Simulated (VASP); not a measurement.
# VF3 (R-3c) in VASP: settings compared

Aim: see how the results for VF3 move with the level of theory and the settings. Levels: r2SCAN, r2SCAN+U. Tasks: single point.

All numbers are computed with VASP 6.6.1; they aren't measurements. Logs are shortened: lines on timing, memory, paths and dates and some standing lists are left out, and cuts for length are marked.

### Step 1. The cell of the first run

It takes space group R-3c (No. 167, trigonal). The conventional cell has a = 5.168 Å, b = 5.168 Å, c = 13.438 Å, α = 90.00°, β = 90.00°, γ = 120.00°. V (site symmetry -3) has 6 F at 1.94 Å within 2.6 Å. Within 2.6 Å of F (site symmetry 2) lie 2 V at 1.94 Å.

### Step 2. Single point, r2SCAN

POSCAR

```
VF3
1.0
    2.5840000000      1.4918731000      4.4793333300
   -2.5840000000      1.4918731000      4.4793333300
    0.0000000000     -2.9837461900      4.4793333300
V F
2 6
Direct
    0.0000000000      0.0000000000      0.0000000000
    0.5000000000      0.5000000000      0.5000000000
    0.6501000000      0.8499000000      0.2500000000
    0.2500000000      0.6501000000      0.8499000000
    0.8499000000      0.2500000000      0.6501000000
    0.3499000000      0.1501000000      0.7500000000
    0.7500000000      0.3499000000      0.1501000000
    0.1501000000      0.7500000000      0.3499000000
```

INCAR.step1

```
PREC = Accurate
ENCUT = 520
ISMEAR = -1
SIGMA = 0.05
LREAL = False
LASPH = True
NELM = 60
NBANDS = 44
GGA = PE
ALGO = Normal
EDIFF = 1E-4
LWAVE = True
LCHARG = False
```

INCAR.step2

```
PREC = Accurate
ENCUT = 520
EDIFF = 1E-6
ISMEAR = -1
SIGMA = 0.05
LREAL = False
LASPH = True
NELM = 60
ALGO = Normal
ISIF = 2
LWAVE = False
LCHARG = False
METAGGA = R2SCAN
LMIXTAU = True
NBANDS = 44
ISTART = 1
```

KPOINTS

```
regular mesh
0
Gamma
  5 5 5
```

Potentials or basis: VASP PAW PBE potentials, release 64 (V_sv, F).

On the command line:

```sh
> cat potpaw_PBE.64/V_sv/POTCAR potpaw_PBE.64/F/POTCAR > POTCAR
> cp INCAR.step1 INCAR
> mpirun -np 1 vasp_std > vasp.out
> cp INCAR.step2 INCAR
> mpirun -np 1 vasp_std > vasp.out
```

OUTCAR:

```text
PREC = Accurate
   ENCUT = 520
   EDIFF = 1E-6
   ISMEAR = -1
   LREAL = False
   LASPH = True
   NELM = 60
   ISIF = 2
   METAGGA = R2SCAN
   ISTART = 1

 ion  position               nearest neighbor table
   1  0.000  0.000  0.000-   4 1.94   7 1.94   5 1.94   8 1.94   3 1.94   6 1.94
   2  0.500  0.500  0.500-   5 1.94   8 1.94   7 1.94   4 1.94   3 1.94   6 1.94
   3  0.650  0.850  0.250-   1 1.94   2 1.94
   4  0.250  0.650  0.850-   1 1.94   2 1.94
   5  0.850  0.250  0.650-   2 1.94   1 1.94
   6  0.350  0.150  0.750-   1 1.94   2 1.94
   7  0.750  0.350  0.150-   1 1.94   2 1.94
   8  0.150  0.750  0.350-   2 1.94   1 1.94

  LATTYP: Found a trigonal (rhomboedric) cell.
 ALAT       =     5.3821156089
 COS(alpha) =     0.5389914602

  Lattice vectors:

 A1 = (   2.5840000000,   1.4918731000,   4.4793333300)
 A2 = (  -2.5840000000,   1.4918731000,   4.4793333300)
 A3 = (   0.0000000000,  -2.9837461900,   4.4793333300)

Analysis of symmetry for initial positions (statically):
=====================================================================
 Subroutine PRICEL returns:
 Original cell was already a primitive cell.

 Routine SETGRP: Setting up the symmetry group for a
 trigonal (rhombohedral) supercell.

 Subroutine GETGRP returns: Found 12 space group operations
 (whereof  6 operations were pure point group operations)
 out of a pool of 12 trial point group operations.

The static configuration has the point symmetry S_6 .
 The point group associated with its full space group is D_3d.

Analysis of symmetry for dynamics (positions and initial velocities):
=====================================================================
 Subroutine PRICEL returns:
 Original cell was already a primitive cell.

 Routine SETGRP: Setting up the symmetry group for a
 trigonal (rhombohedral) supercell.

 Subroutine GETGRP returns: Found 12 space group operations
 (whereof  6 operations were pure point group operations)
 out of a pool of 12 trial point group operations.

The dynamic configuration has the point symmetry S_6 .
 The point group associated with its full space group is D_3d.

 Subroutine INISYM returns: Found 12 space group operations
 (whereof  6 operations are pure point group operations),
 and found     1 'primitive' translations

----------------------------------------------------------------------------------------

                                     Primitive cell
[... 101 lines left out ...]
   IBRION =     -1    ionic relax: 0-MD 1-quasi-New 2-CG
   NFREE  =      0    steps in history (QN), initial steepest desc. (CG)
   ISIF   =      2    stress and relaxation
   ISYM   =      2    0-nonsym 1-usesym 2-fastsym
   POTIM  = 0.5000    time-step for ionic-motion
   TEBEG  =    0.0;   TEEND  =   0.0 temperature during run
   PSTRESS=    0.0 pullay stress
   NELECT =      68.0000    total number of electrons
   NUPDOWN=      -1.0000    fix difference up-down
   EMIN   =  10.00;   EMAX   =-10.00  energy-range for DOS
   EFERMI =   0.00;   METHOD = LEGACY
   ISMEAR =    -1;   SIGMA  =   0.05  broadening in eV -4-tet -1-fermi 0-gaus
   EFERMI_NEDOS =   21; number of points for ismear=-14 and -15
   IALGO  =     38    algorithm
   IMIX   =      4    mixing-type and parameters
     AMIX     =   0.40;   BMIX     =  1.00
     AMIX_MAG =   1.60;   BMIX_MAG =  1.00
  volume/ion in A,a.u.               =      12.95        87.40
  Fermi-wavevector in a.u.,A,eV,Ry     =   1.422705  2.688522 27.539402  2.024089
  Thomas-Fermi vector in A             =   2.543380
   LORBIT       =      0    0 simple, 1 ext, 2 COOP (PROOUT), +10 PAW based schemes
   METAGGA = R2SCAN    functional components
   LHFCALC =     F    Hartree Fock is set to
   AEXX    =    0.0000 exact exchange contribution
   IVDW    =     0    specifies the selected vdW correction
   LEPSILON=     F    determine dielectric tensor
   LRPA    =     F    only Hartree local field effects (RPA)
 non-spin polarized calculation
  energy-cutoff  :      520.00
  volume of cell :      103.61
 maximum number of plane-waves:      2821
   NGX = 19   NGY = 19   NGZ = 19

 number of electron      67.9999985 magnetization

 Free energy of the ion-electron system (eV)
  ---------------------------------------------------
  ext. energy  EPLUGINS =         0.00000000
  ---------------------------------------------------
  free energy    TOTEN  =       -70.41883106 eV

  energy without entropy =      -70.30854395  energy(sigma->0) =      -70.36368751

 E-fermi :   2.9767     XC(G=0): -10.0322

 val. band max:        2.9752016875   @ k =   0.4000   0.2000   0.2000
 cond. band min:       2.9947116811   @ k =   0.4000   0.4000   0.4000
 fundamental gap:      0.0195099935
 Fermi energy:         2.9766644385

 k-point     1 :       0.0000    0.0000    0.0000
  band No.  band energies     occupation
      1     -65.4560      2.00000
      2     -65.4511      2.00000
      3     -38.2643      2.00000
      4     -38.2643      2.00000
      5     -38.2348      2.00000
      6     -38.1930      2.00000
[... 882 lines left out ...]
     43       9.4982      0.00000
     44      10.0041      0.00000

------------------------ aborting loop because EDIFF is reached ----------------------------------------

  FORCE on cell =-STRESS in cart. coord.  units (eV):
  Direction    XX          YY          ZZ          XY          YZ          ZX
  --------------------------------------------------------------------------------------
  -------------------------------------------------------------------------------------
  Total       -2.7053350     -2.7053350     -2.4193875      0.0000000     -0.0000000     -0.0000000
  in kB      -41.8352735    -41.8352735    -37.4133839      0.0000000     -0.0000000     -0.0000000
  external PRESSURE =     -40.3613103 kB  Pullay stress =       0.0000000 kB

 VOLUME and BASIS-vectors are now :
 -----------------------------------------------------------------------------
  energy-cutoff  :      520.00
  volume of cell :      103.61
      direct lattice vectors                 reciprocal lattice vectors
     2.584000000  1.491873100  4.479333330     0.193498452  0.111716383  0.074415836
    -2.584000000  1.491873100  4.479333330    -0.193498452  0.111716383  0.074415836
     0.000000000 -2.983746190  4.479333330     0.000000000 -0.223432767  0.074415836

 POSITION                                       TOTAL-FORCE (eV/Angst)
 -----------------------------------------------------------------------------------
      0.00000      0.00000      0.00000         0.000000      0.000000     -0.000000
      0.00000      0.00000      6.71900         0.000000      0.000000     -0.000000
     -0.51628      1.49187      7.83883         0.241713      0.000000      0.000000
     -1.03386     -1.19305      7.83883        -0.120856      0.209330     -0.000000
      1.55014     -0.29882      7.83883        -0.120856     -0.209330     -0.000000
      0.51628     -1.49187      5.59917        -0.241713      0.000000     -0.000000
      1.03386      1.19305      5.59917         0.120856     -0.209330     -0.000000
     -1.55014      0.29882      5.59917         0.120856      0.209330     -0.000000
 -----------------------------------------------------------------------------------
    total drift:                               -0.000000      0.000000      0.000000

  FREE ENERGIE OF THE ION-ELECTRON SYSTEM (eV)
  ---------------------------------------------------
  free  energy   TOTEN  =       -70.4188310629 eV

  energy  without entropy=      -70.3085439505  energy(sigma->0) =      -70.36368751
```

OUTCAR.step1:

```text
PREC = Accurate
   ENCUT = 520
   ISMEAR = -1
   LREAL = False
   LASPH = True
   NELM = 60
[... 1130 lines left out ...]
      0.51628     -1.49187      5.59917        -0.146957     -0.000000     -0.000000
      1.03386      1.19305      5.59917         0.073478     -0.127268      0.000000
     -1.55014      0.29882      5.59917         0.073478      0.127268      0.000000
 -----------------------------------------------------------------------------------
    total drift:                               -0.000000      0.000000      0.000000

  FREE ENERGIE OF THE ION-ELECTRON SYSTEM (eV)
  ---------------------------------------------------
  free  energy   TOTEN  =       -50.4873099717 eV

  energy  without entropy=      -50.3744352689  energy(sigma->0) =      -50.43087262
```

Wall time 5.3 min (1 thread of Intel Xeon Platinum 8488C (Sapphire Rapids), shared host); peak memory 0.28 GiB.

What came out:

```yaml
Free_energy: -70.4188 eV
Pressure: -4.0 GPa
Largest_force: 0.242 eV/Å
Band_gap_on_the_k_mesh: zero (bands 34 and 35 overlap by 0.51 eV)
```

Forces on the atoms (eV/Å):
```
V    0.000  0.000  0.000
V    0.000  0.000  0.000
F    0.242  0.000  0.000
F   -0.121  0.209  0.000
F   -0.121 -0.209  0.000
F   -0.242  0.000  0.000
F    0.121 -0.209  0.000
F    0.121  0.209  0.000
```

Caveat: the cell stands under tension; the PAW data sets were made with another functional, which shifts forces and pressure a little; the run has no spin polarisation; semilocal functionals often make such compounds metallic where correlation or magnetic order opens a gap, which also shifts bond lengths.

### Step 3. Single point, r2SCAN+U

POSCAR is that of step 2.

INCAR.step1

```
SYSTEM = VF3
PREC     = Accurate       ! precision mode
ENCUT    = 520            ! plane-wave cutoff, eV
ISMEAR   = -1             ! smearing method
SIGMA    = 0.05           ! smearing width, eV
LREAL    = .FALSE.        ! projectors in reciprocal space
LASPH    = .TRUE.         ! aspherical terms in the spheres
NELM     = 150            ! most SCF steps
LMAXMIX  = 4              ! l up to which the mixer works
LDAU     = .TRUE.         ! DFT+U
LDAUTYPE = 2            
LDAUL    = 2 -1           ! shell
LDAUU    = 1 0            ! U, eV
LDAUJ    = 0 0          
NBANDS   = 44             ! bands
GGA      = PE             ! functional
ALGO     = Normal         ! electronic algorithm
EDIFF    = 1E-4           ! SCF threshold, eV
LWAVE    = .TRUE.         ! write WAVECAR
LCHARG   = .FALSE.        ! write CHGCAR
```

INCAR.step2

```
SYSTEM = VF3
PREC     = Accurate       ! precision mode
ENCUT    = 520            ! plane-wave cutoff, eV
EDIFF    = 1E-6           ! SCF threshold, eV
ISMEAR   = -1             ! smearing method
SIGMA    = 0.05           ! smearing width, eV
LREAL    = .FALSE.        ! projectors in reciprocal space
LASPH    = .TRUE.         ! aspherical terms in the spheres
NELM     = 150            ! most SCF steps
ALGO     = Normal         ! electronic algorithm
ISIF     = 2              ! what is computed and relaxed
LWAVE    = .FALSE.        ! write WAVECAR
LCHARG   = .FALSE.        ! write CHGCAR
LMAXMIX  = 4              ! l up to which the mixer works
LDAU     = .TRUE.         ! DFT+U
LDAUTYPE = 2            
LDAUL    = 2 -1           ! shell
LDAUU    = 1 0            ! U, eV
LDAUJ    = 0 0          
LDAUPRINT= 1            
METAGGA  = R2SCAN         ! meta-GGA
LMIXTAU  = .TRUE.       
NBANDS   = 44             ! bands
ISTART   = 1
```

KPOINTS

```
Automatic mesh
0
G
  5 5 5
  0 0 0
```

Potentials or basis: VASP PAW PBE potentials, release 64 (V_sv, F).

On the command line:

```sh
> cat potpaw_PBE.64/V_sv/POTCAR potpaw_PBE.64/F/POTCAR > POTCAR
> cp INCAR.step1 INCAR
> mpirun -np 1 vasp_std > vasp.out
> cp INCAR.step2 INCAR
> mpirun -np 1 vasp_std > vasp.out
```

It took 6.9 min on 1 thread of Intel Xeon Platinum 8488C (Sapphire Rapids), shared host; peak memory 0.29 GiB.

Results (log left out):

| Item | Value |
| --- | --- |
| Free energy | -68.4510 eV |
| Pressure | -2.9 GPa |
| Largest force | 0.188 eV/Å |
| Band gap on the k mesh | zero (bands 34 and 35 overlap by 0.53 eV) |

Forces in eV/Å, atoms in the order of the input:
```
V    0.000  0.000  0.000
V    0.000  0.000  0.000
F    0.188  0.000  0.000
F   -0.094  0.163  0.000
F   -0.094 -0.163  0.000
F   -0.188  0.000  0.000
F    0.094 -0.163  0.000
F    0.094  0.163  0.000
```

Stress tensor (GPa, compression positive):
```
-2.98  0.00  0.00
 0.00 -2.98  0.00
 0.00  0.00 -2.77
```

Levels at points of the mesh, in eV from the Fermi level:
| k point | band 30 | band 31 | band 32 | band 33 | band 34 | band 35 | band 36 | band 37 | band 38 | band 39 |
| --- | --- | --- | --- | --- | --- | --- | --- | --- | --- | --- |
| (0.00, 0.00, 0.00) | -5.88 | -5.63 | -5.63 | -0.56 | -0.48 | -0.48 | 0.55 | 0.55 | 0.72 | 1.68 |

Eigenvalues of the final occupation matrices:
| site | spin | trace | eigenvalues |
| --- | --- | --- | --- |
| site 1 d | 1 | 1.44 | 0.18 0.18 0.32 0.32 0.44 |
| site 1 d | 2 | 1.44 | 0.18 0.18 0.32 0.32 0.44 |
| site 2 d | 1 | 1.44 | 0.18 0.18 0.32 0.32 0.44 |
| site 2 d | 2 | 1.44 | 0.18 0.18 0.32 0.32 0.44 |

Caveat: the PAW data sets were made with another functional, which shifts forces and pressure a little; the run has no spin polarisation; U without spin polarisation on a metal has little footing.
